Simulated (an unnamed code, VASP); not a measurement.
# AlAs: VASP beside the unnamed code, part 2 of 2

Wanted: the spread between two codes on one cell, functional and k mesh. The cell is taken from a series of runs on this material, whose earlier steps may have relaxed, scaled, displaced or heated it; both programs get it as it stands.

VASP 6.6.1 and the unnamed code.

So far: Starting point; VASP: zone-centre phonons, LDA.

### 3. The unnamed code: zone-centre phonons, LDA

Level of this step: the unnamed code beside VASP: Kohn-Sham DFT, plane waves, LDA (unnamed code).

The unnamed code runs on its PAW soft_1 files.

The same cell, functional (in two slightly different forms) and mesh now go to the unnamed code, which takes its cutoff from its data sets.

Input file input.yaml:

```yaml
crystal:
  lattice:
    - [0.0, 2.8988698149, 2.7254874981]
    - [2.8988698149, 0.0, 2.7254874981]
    - [2.8988698149, 2.8988698149, 0.0]
  atoms:
    - { symbol: Al, position: [0.0, 0.0, 0.0] }
    - { symbol: As, position: [0.75, 0.75, 0.75] }
kpoints:
  mp_grid: { grid: [12, 12, 12] }
hamiltonian:
  xc: lda
  pseudopotentials: { kind: paw, paw: { folder: soft_1 }, xc_functional: pbe }
scf:
  occupations: { method: fixed }
output:
  eigenvalues: true
phonons:
  method: dfpt
  dielectric: true
  rigid_motions: translations
```

The run is started by

```
$ dft run input.yaml --threads 4 --pin off --max-ram 10240MiB --backend cpu --events-out ev --progress --plain --runs-dir out
```

Numbers of over 12 decimals in the logs are rounded to 6 here.

What it wrote:

```text
Engine: dft, x86_64-unknown-linux-gnu
Pseudopotentials: kind: paw
Pseudopotential: Al, paw, valence charge 3, recommended cutoff 420 eV (normal), soft_1/Al.paw
Pseudopotential: As, paw, valence charge 15, recommended cutoff 420 eV (normal), soft_1/As.paw
Functional definition: SPW92
  exchange = slater_x
  correlation = pw_c
Crystal: 2 atoms, lattice volume = 45.807 Å³
Basis set: ecut = 420 eV, 925 PW (Γ), exchange–correlation on 60×60×60 points (8 copies of the dense FFT grid, shifted against one another)
Bands: 13, of which v1, the nominal top of the filled ones, is band 9 counted from 1 (8 counted from 0)
Symmetry: 8 space group operations
k-points: 868 of 1728 (irreducible under 1 space group operation, time reversal used)
Non-local potential: Al, projectors of the file, l = 0: 2, l = 1: 2, l = 2: 1
Non-local potential: As, projectors of the file, l = 0: 2, l = 1: 2, l = 2: 3, l = 3: 1
PAW form: soft (Blöchl's): semilocal exchange-correlation on the pseudo side does not see the compensation charge
PAW frozen core: Al, regenerated for the run's functional, and the local potential with it (the file was generated under x = pbe(κ = 0.804, μ = 0.219515), c = pbe(β = 0.066725))
PAW frozen core: As, regenerated for the run's functional, and the local potential with it (the file was generated under x = pbe(κ = 0.804, μ = 0.219515), c = pbe(β = 0.066725))
PAW one-centre angular grid: Al, 110 points (default); XC on 64 Gauss nodes
PAW one-centre angular grid: As, 590 points (default); XC on 64 Gauss nodes
Initial density: superposition of atomic densities (chi_scale 0.1, normalization cell, long waves kept (reshape's long-wave potential 0.00 eV rms))
Initial wavefunctions: pseudopotential atomic-orbital guess
Functional: x = slater, c = lda
SCF iter   1: F=—  HF=-5287.721646 eV  |F-HF|=—  |Δ(HF+E_count)|=         —  Δρ=3.67e-2  dr2=7.48e-1  ethr=3.10e-3  ⟨swp⟩=4.6  Hψ=58191  notcnv=0  defer=1607
preconditioner: auto → none  [insulator: Δε(μ)=1.573 eV  Ē_g=10.054 eV  n_scr=14 (ndim 8)  ℏωp=15.5 eV  f_vac=0.000  ε∞_Penn≈3.4]
SCF iter   2: F=—  HF=-5287.497252 eV  |F-HF|=—  |Δ(HF+E_count)|=   2.24e-1  Δρ=1.54e-2  dr2=8.16e-2  ethr=3.10e-3  ⟨swp⟩=2.1  Hψ=20680  notcnv=0  defer=1569
SCF iter   3: F=—  HF=-5287.473298 eV  |F-HF|=—  |Δ(HF+E_count)|=   2.40e-2  Δρ=4.27e-3  dr2=8.69e-3  ethr=4.53e-4  ⟨swp⟩=2.7  Hψ=20477  notcnv=0  defer=1660
SCF iter   4: F=—  HF=-5287.469820 eV  |F-HF|=—  |Δ(HF+E_count)|=   3.48e-3  Δρ=8.83e-4  dr2=2.02e-4  ethr=4.83e-5  ⟨swp⟩=2.0  Hψ=20638  notcnv=0  defer=1736
SCF iter   5: F=—  HF=-5287.469778 eV  |F-HF|=—  |Δ(HF+E_count)|=   4.17e-5  Δρ=1.69e-4  dr2=5.01e-6  ethr=1.12e-6  ⟨swp⟩=3.0  Hψ=17011  notcnv=0  defer=1736
SCF iter   6: F=—  HF=-5287.469779 eV  |F-HF|=—  |Δ(HF+E_count)|=   3.08e-7  Δρ=2.00e-5  dr2=6.59e-8  ethr=2.78e-8  ⟨swp⟩=2.0  Hψ=18692  notcnv=0
SCF iter   7: F=—  HF=-5287.469779 eV  |F-HF|=—  |Δ(HF+E_count)|=   1.24e-7  Δρ=9.01e-7  dr2=2.66e-10  ethr=3.66e-10  ⟨swp⟩=2.5  Hψ=18945  notcnv=0
SCF iter   8: F=-5287.469779 eV  HF=-5287.469779 eV  |F-HF|=1.82e-12  |Δ(HF+E_count)|=  2.29e-10  Δρ=7.19e-8  dr2=8.67e-13  ethr=1.00e-12  ⟨swp⟩=7.4  Hψ=66685  notcnv=0
SCF 1 converged in 8 iterations: F = -5287.469779 eV  dr2 = 8.67e-13
  greatest PAW one-centre occupation: 0.999 electrons in one spin orbital (limit 2), on the As atom at site 1 (counted from 0), in its partial waves of l = 2
NSCF: frozen V_eff on 3 k-points
DFPT response loops at Γ: preconditioner auto → none (the input reference at scf.mixing.eps_inf says where Resta's filter doesn't serve); β = 0.50; Broyden in place of MSR1
── the response to a field inside a basis, on 12×12×12 k-points: an SCF that follows is theirs, and a resumed run solves both again ──
Bands: 10, of which v1, the nominal top of the filled ones, is band 9 counted from 1 (8 counted from 0)
k-points: 468 of 1728 (irreducible under 2 space group operations, time reversal used)
Initial density: handed on by an earlier stage of this run
Initial wavefunctions: pseudopotential atomic-orbital guess (no wavefunctions were taken with the density)
Eigensolver: Dense (468 Hₖ)
SCF iter   1: F=—  HF=-5287.468942 eV  |F-HF|=—  |Δ(HF+E_count)|=         —  Δρ=7.36e-5  dr2=8.86e-7  ethr=1.00e-1
preconditioner: auto → none  [insulator: Δε(μ)=1.144 eV  Ē_g=7.582 eV  n_scr=14 (ndim 8)  ℏωp=15.5 eV  f_vac=0.002  ε∞_Penn≈5.2]
SCF iter   2: F=—  HF=-5287.468942 eV  |F-HF|=—  |Δ(HF+E_count)|=   1.64e-7  Δρ=4.07e-5  dr2=3.09e-7  ethr=4.92e-9
SCF iter   3: F=-5287.468942 eV  HF=-5287.468942 eV  |F-HF|=3.57e-8  |Δ(HF+E_count)|=   7.30e-8  Δρ=8.84e-6  dr2=2.81e-8  ethr=1.72e-9
SCF 1 converged in 3 iterations: F = -5287.468942 eV  dr2 = 2.81e-8
DFPT response loops at Γ: mixed as the last ones told, above
WARN: field response: ε∞ stands inside a basis, on 12×12×12 points; the force constants stand on the 12×12×12 k-mesh, whose period is 12.80 times the interband length at k = (0.0000, 0.0000, 0.0000), direct gap 1.564 eV, under 14: take them and everything formed from them as unconverged, and compare with a denser kpoints.mp_grid
SCF converged after 8 iterations
Free energy (F): -5287.469779 eV
Harris-Foulkes:  -5287.469779 eV  (|F-HF|=1.82e-12)
Internal energy: -5287.469779 eV  (E = F + TS)
E sigma→0 (E₀):  -5287.469779 eV
Fermi energy:    5.941975 eV
--- Per-component energies (eV) ---
  E_band       = -278.867034
  E_kinetic    = 120.971537
  E_local      = -2394.101376  (includes V_loc(G=0)·N_el)
  E_nonlocal   = -379.008971
  E_hartree    = 1299.494867
  E_xc         = -107.578002
  E_vxc        = -103.460845  (∫ρ·V_xc dr)
  E_paw        = -2377.581709  (= ΣΔE_a)
  E_vpaw       = -122.257092  (= ΣTr[D̂ρ^β])
  E_aug_tail   = -0.000009  (compensation charges beyond the density's cutoff)
  E_ewald      = -1451.797061
  E_core_change = 2.130946  (= ΣΔE_core)
  E_smearing   = -0.000000  (= −TS)
  E_closure    = 0.000000  (closes the sum)
  Σ components = -5287.469779   (vs F -5287.469779, Δ=0.00e0)
--- Band table (eV; the first three rows and the last of 868) ---
  k-point 0: bands = [... 5 lower, -6.0903, 5.6728, 5.6728, 5.9420, 7.5057, 9.9583, 10.0611, 10.0611]
  k-point 1: bands = [... 5 lower, -6.0231, 4.9367, 5.5844, 5.8008, 8.0797, 10.0064, 10.1896, 10.2345]
  k-point 2: bands = [... 5 lower, -5.8274, 3.6357, 5.3690, 5.6393, 8.3804, 10.3731, 10.4352, 10.8887]
  k-point 867: bands = [... 5 lower, -4.7077, 0.2265, 4.7182, 5.1786, 7.6709, 10.1673, 10.7397, 13.3753]
--- Phonons (Γ-DFPT): 4 representative perturbations + reference, on 868 of 1728 k-points (Σ response iterations 12) ---
  k mesh reduced under 1 symmetry operation, with k and −k counted as one. Each operation leaves every solved perturbation unchanged. A smaller set is not considered because the run solves the response to a homogeneous field
  ASR residual: 2.692e-5 → 0.000e0 eV/Å²; symmetrization residual: 9.786e-7 eV/Å²
  ASR residual per site (eV/Å²): 3.93e-6 2.69e-5
  Γ frequencies (cm⁻¹): 0.00 0.00 0.00 341.65 347.25 347.25
  ε∞ (high-frequency dielectric tensor):
        9.830809    -0.000000    -0.000000
       -0.000000     9.830809    -0.000000
       -0.000000    -0.000000     9.502947
  ε⁰ (static dielectric tensor: ions relaxed, cell fixed):
       12.153238    -0.000000    -0.000000
       -0.000000    12.153238    -0.000000
       -0.000000    -0.000000    11.349654
  ε⁰ − ε∞ (ionic part):
        2.322428    -0.000000    -0.000000
       -0.000000     2.322428    -0.000000
       -0.000000    -0.000000     1.846707
  softest optical mode at Γ: 341.65 cm⁻¹; the repairs (sum rule, projections) moved no ω² at Γ by more than (0.40 cm⁻¹)²
  Born effective charges Z* (e; rows j = field, columns β = displacement):
    site 0:
         2.27408    0.00000   -0.00000
        -0.00000    2.27408    0.00000
        -0.00000   -0.00000    1.99517
    site 1:
        -2.27408   -0.00000    0.00000
         0.00000   -2.27408   -0.00000
         0.00000    0.00000   -1.99517
  Z* charge neutrality: 1.685e-4 e pre-enforcement
  solved inside a basis spanned on kpoints, on 12×12×12 k-points, its susceptibility summed on 16×16×16: ε∞ is read to err by 3.0e-2, Z* by 1.6e-2 e (field_mesh: kpoints solves on kpoints); Z* is corrected for what the basis lacks
  optical modes at Γ without the LO–TO term, one row a degenerate level:
      ω (cm⁻¹)  modes    IR ((D/Å)²/amu)
        341.65      1             4.6295
        347.25      2            12.0287
  optical modes at Γ + LO–TO along q̂ = [1.0000, 0.0000, 0.0000]:
      ω (cm⁻¹)  modes    IR ((D/Å)²/amu)
        341.65      1             4.6295
        347.25      1             6.0144
        386.09      1             6.0144
  optical modes at Γ + LO–TO along q̂ = [0.0000, 1.0000, 0.0000]:
      ω (cm⁻¹)  modes    IR ((D/Å)²/amu)
        341.65      1             4.6295
        347.25      1             6.0144
        386.09      1             6.0144
  optical modes at Γ + LO–TO along q̂ = [0.0000, 0.0000, 1.0000]:
      ω (cm⁻¹)  modes    IR ((D/Å)²/amu)
        347.25      2            12.0287
        373.38      1             4.6295
```

The job ended after 4.1 min (4 threads of Intel Xeon at 2.50GHz (Skylake/Cascade Lake), shared host; peak memory 2 GiB).

### 4. Comparison

Known differences besides the potentials themselves: the two LDA forms differ slightly; fixed occupations in the unnamed code, narrow Gaussian smearing in VASP; VASP's response is taken on the typed mesh, the unnamed code refines its own for the field response alone; the data sets hold 18 valence electrons in the unnamed code (on its PAW soft_1 files) and 8 in VASP; the cutoff is 420 eV in the unnamed code and 500 eV in VASP; VASP's log shows a relativistic correction to its local exchange, the unnamed code's none. Total energies have different zeros and are not compared.

Compared:

| quantity | unnamed code | VASP | difference |
| --- | --- | --- | --- |
| ε∞ xx | 9.83 | 9.89 | -0.55 % |
| ε∞ yy | 9.83 | 9.89 | -0.55 % |
| ε∞ zz | 9.50 | 9.58 | -0.80 % |
| Born charge of Al1 (mean of the diagonal) (e) | 2.18 | 2.16 | +0.02 |
| Born charge of As2 (mean of the diagonal) (e) | -2.18 | -2.16 | -0.02 |
| optical mode 1 (cm⁻¹) | 341.6 | 343.8 | -0.63 % |
| optical mode 2 to 3 (cm⁻¹) | 347.2 | 349.8 | -0.72 % |

Modes are paired by rising frequency, not by their patterns, so a pair may set unlike modes beside each other; they are those without the splitting of longitudinal modes.

### 5. What came out

```json
{"r.m.s. difference of the optical zone-centre modes, each program's sorted by frequency (zone-centre phonons, LDA)": "2.4 cm⁻¹", "difference in ε∞ zz (zone-centre phonons, LDA)": "-0.8 %"}
```

In words: The r.m.s. difference of the optical zone-centre modes, each program's sorted by frequency is 2.4 cm⁻¹ (zone-centre phonons, LDA). The data sets hold unlike numbers of valence electrons (18 in the unnamed code and 8 in VASP), so part of the differences may come from the potentials. Among the rows given in per cent, the largest difference of the zone-centre phonons, LDA pair is in ε∞ zz, -0.8 %. How closely two codes agree says nothing of how well the functional describes the real material.

[Lines on the potential files, build, host, timing and source positions are cut from VASP's logs without a mark.]

[Logs are printed without paths, hosts, clocks, repeated set-up lines and the standing remarks that a program may print on its own settings, such as how far it seeks lower states.]

[Hosts, paths, dates, database ids (printed as entryN), source tags and the programs' standing remarks are cut or masked in the printed files.]

[VASP runs that did not converge can be left out without a line of their own.]
